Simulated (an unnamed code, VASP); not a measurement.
# SnSb (Stistaite): VASP beside the unnamed code, part 2 of 2

Wanted: the spread between two codes on one cell, functional and k mesh. The cell is taken from a series of runs on this material, whose earlier steps may have relaxed, scaled, displaced or heated it; both programs get it as it stands.

VASP 6.6.1 and the unnamed code.

So far: Starting point; VASP: relaxation of cell and atoms, RPBE; the unnamed code: relaxation of cell and atoms, RPBE; Differences.

### 5. VASP: zone-centre phonons, RPBE

Level of this step: RPBE; plane waves and PAW (Sn_d, Sb) (VASP).

Second derivatives magnify differences that forces hide, and they need a tight electronic threshold.

Contents of INCAR:

```
SYSTEM = SnSb
PREC = Accurate
ENCUT = 500
EDIFF = 1E-08
NELM = 120
ISMEAR = -1
SIGMA = 0.15
LREAL = .FALSE.
ALGO = Normal
GGA = RP
NBANDS = 15
LORBIT = 11
LWAVE = .FALSE.
LCHARG = .FALSE.
ISIF = 2
IBRION = 8
LASPH = .TRUE.
GGA_COMPAT = .FALSE.
KPAR = 2
```

Contents of POSCAR:

```
SnSb
1.0
    2.2108685772      1.2764455682      3.6106480690
   -2.2108685772      1.2764455682      3.6106480690
    0.0000000000     -2.5528911364      3.6106480690
Sn Sb
1 1
Direct
    0.0000000000      0.0000000000      0.0000000000
    0.5000000000      0.5000000000      0.5000000000
```

Contents of KPOINTS:

```
Automatic mesh
0
Gamma
12 12 12
0 0 0
```

PAW data sets: Sn_d and Sb (PBE family, release 64).

Launch:

```console
$ mpirun -np 2 vasp_std
```

Numbers of over 12 decimals in the logs are rounded to 6 here.

The program printed:

```text
[banner, memory and clock lines left out]
running    2 mpi-ranks, on    1 nodes
[...]
[... a notice as in an earlier step ...]

 LDA part: xc-table for (Slater+PW92), standard interpolation
 POSCAR, INCAR and KPOINTS ok, starting setup
[...]
entering main loop
       N       E                     dE             d eps       ncg     rms          rms(c)
DAV:   1     0.114516423145E+03    0.11452E+03   -0.86222E+03  5685   0.135E+03
DAV:   2     0.164676775081E+01   -0.11287E+03   -0.11042E+03  6349   0.347E+02
DAV:   3    -0.704848579768E+01   -0.86953E+01   -0.86372E+01  7098   0.874E+01
DAV:   4    -0.727048714130E+01   -0.22200E+00   -0.22188E+00  6643   0.152E+01
[...]
DAV:  14    -0.728065948095E+01   -0.71769E-07   -0.50727E-09  4970   0.645E-04    0.109E-04
DAV:  15    -0.728065950127E+01   -0.20324E-07   -0.60970E-10  4221   0.173E-04    0.183E-05
DAV:  16    -0.728065950385E+01   -0.25771E-08   -0.55450E-11  3955   0.772E-05
   1 F= -.72806595E+01 E0= -.72407387E+01  d E =-.798416E-01
[...]
RMM:   9    -0.257015194085E-01    0.12964E-06    0.12429E-08 27070   0.742E-05    0.107E-05
RMM:  10    -0.257015664391E-01   -0.47031E-07    0.33418E-08 29722   0.190E-05    0.567E-06
RMM:  11    -0.257015756777E-01   -0.92386E-08    0.17457E-08 25517   0.108E-05    0.446E-07
 first order change of Fermi-energy  -0.24834E-04
 force on displaced ion       2 direction 1 :  -0.864  -0.000   0.000
 Linear response progress:
  Degree of freedom:   4/  4
       N       E                     dE             d eps       ncg     rms          rms(c)
RMM:   1    -0.270102343285E-01   -0.27010E-01    0.18914E-02 10980   0.979E-01
RMM:   2    -0.254003491913E-01    0.16099E-02   -0.16491E-03 10509   0.206E-01    0.407E-02
RMM:   3    -0.254972382615E-01   -0.96889E-04   -0.67796E-05 10715   0.508E-02    0.252E-02
RMM:   4    -0.256725540680E-01   -0.17532E-03   -0.14647E-05 10392   0.295E-02    0.398E-03
[...]
RMM:   9    -0.257027889002E-01    0.13221E-06   -0.10287E-07 10737   0.785E-05    0.123E-05
RMM:  10    -0.257028377729E-01   -0.48873E-07   -0.52141E-09 11840   0.204E-05    0.613E-06
RMM:  11    -0.257028464497E-01   -0.86768E-08   -0.79236E-09 10663   0.116E-05    0.516E-07
 first order change of Fermi-energy   0.80488E-03
 force on displaced ion       2 direction 3 :   0.000   0.000  -0.863
 Linear response finished
```

Hardware: 2 MPI ranks of AMD EPYC 9R45 (Zen 5), shared host.

Parts of OUTCAR (step 5):

```text
  Total       -0.0157242     -0.0157242     -0.0165546      0.0000000      0.0000000      0.0000000
  in kB       -0.4120772     -0.4120772     -0.4338384      0.0000000      0.0000000      0.0000000
  external PRESSURE =      -0.4193310 kB  Pullay stress =       0.0000000 kB

 POSITION                                       TOTAL-FORCE (eV/Angst)
 -----------------------------------------------------------------------------------
      0.00000      0.00000      0.00000         0.000000      0.000000      0.000000
      0.00000      0.00000      5.41597         0.000000     -0.000000     -0.000000
 -----------------------------------------------------------------------------------
    total drift:                               -0.000000     -0.000000     -0.000000

[... 1 part as in an earlier step ...]

[... 1 further part left out ...]
```

### 6. The unnamed code: zone-centre phonons, RPBE

The same cell, functional, mesh and smearing now go to the unnamed code, which takes its cutoff from its data sets.

The cell is taken from a series of runs on this material, whose earlier steps may have relaxed, scaled, displaced or heated it; both programs get it as it stands.

Contents of input.yaml:

```yaml
crystal:
  lattice:
    - [2.2108685772, 1.2764455682, 3.610648069]
    - [-2.2108685772, 1.2764455682, 3.610648069]
    - [0.0, -2.5528911364, 3.610648069]
  atoms:
    - { symbol: Sn, position: [0.0, 0.0, 0.0] }
    - { symbol: Sb, position: [0.5, 0.5, 0.5] }
kpoints:
  mp_grid: { grid: [12, 12, 12] }
hamiltonian:
  xc: rpbe
scf:
  occupations: { method: fermi_dirac, width: 0.15 }
output:
  eigenvalues: true
phonons:
  method: dfpt
```

Launch:

```console
$ dft run input.yaml --threads 4 --pin off --max-ram 7168MiB --backend cpu --events-out ev --progress --plain --runs-dir out
```

The program printed:

```text
[...]
Crystal: 2 atoms, lattice volume = 61.137 Å³
Basis set: ecut = 420 eV, 1243 PW (Γ), exchange–correlation on 60×60×60 points (8 copies of the dense FFT grid, shifted against one another)
Bands: 19, of which v1, the nominal top of the filled ones, is band 15 counted from 1 (14 counted from 0)
Symmetry: 12 space group operations
k-points: 476 of 1728 (irreducible under 2 space group operations, time reversal used)
[...]
k mesh reduced under 2 symmetry operations, with k and −k counted as one. Each operation leaves every solved perturbation unchanged. A smaller set is not used because it would not reduce the number of displacements times k-points to solve
  ASR residual: 1.030e-5 → 0.000e0 eV/Å²; symmetrization residual: 4.159e-5 eV/Å²
  ASR residual per site (eV/Å²): 8.46e-6 1.03e-5
  Γ frequencies (cm⁻¹): 0.00 0.00 0.00 61.67 61.71 61.71
  non-analytic LO–TO correction: not included (Born effective charges unavailable; polar crystals: no LO–TO splitting at Γ)
[key lines of the parts left out:]
SCF converged after 9 iterations
Free energy (F): -12525.969992 eV
Fermi energy:    9.322246 eV
```

It took 51 s on 4 threads of Arm Neoverse V2, shared host; peak memory 1.8 GiB.

### 7. Differences

What differs besides the data sets and the points named for the pairs above, as far as they apply: the data sets hold 29 valence electrons in the unnamed code (on its default PAW (the set named soft_2) files) and 19 in VASP. Total energies have different zeros and are not compared.

Both answers:

```csv
quantity,unnamed code,VASP,difference
optical mode 1 to 3 (cm⁻¹),61.7,62.7,-1.70 %
```

Modes are paired by rising frequency, not by their patterns, so a pair may set unlike modes beside each other; they are those without the splitting of longitudinal modes.

### 8. Results

| Item | Value |
| --- | --- |
| difference in volume (relaxation of cell and atoms, RPBE) | 0.087 % |
| r.m.s. difference of the optical zone-centre modes, each program's sorted by frequency (zone-centre phonons, RPBE) | 1.1 cm⁻¹ |
| difference in optical mode 1 to 3 (zone-centre phonons, RPBE) | -1.7 % |

**Reading.** The difference in volume is 0.087 % (relaxation of cell and atoms, RPBE), within the 1.2 % picked in this series as the mark of a large difference, as far as the stopping tolerances let one tell. The data sets hold unlike numbers of valence electrons (29 in the unnamed code and 19 in VASP), so part of the differences may come from the potentials. Among the rows given in per cent, the largest difference of the zone-centre phonons, RPBE pair is in optical mode 1 to 3, -1.7 %. 1 further pair of this series is not shown here. How closely two codes agree says nothing of how well the functional describes the real material.

[Lines on the potential files, build, host, timing and source positions are cut from VASP's logs without a mark.]

[Logs are printed without paths, hosts, clocks, repeated set-up lines and the standing remarks that a program may print on its own settings, such as how far it seeks lower states.]

[Hosts, paths, dates, database ids (printed as entryN), source tags and the programs' standing remarks are cut or masked in the printed files.]

[VASP runs that did not converge can be left out without a line of their own.]
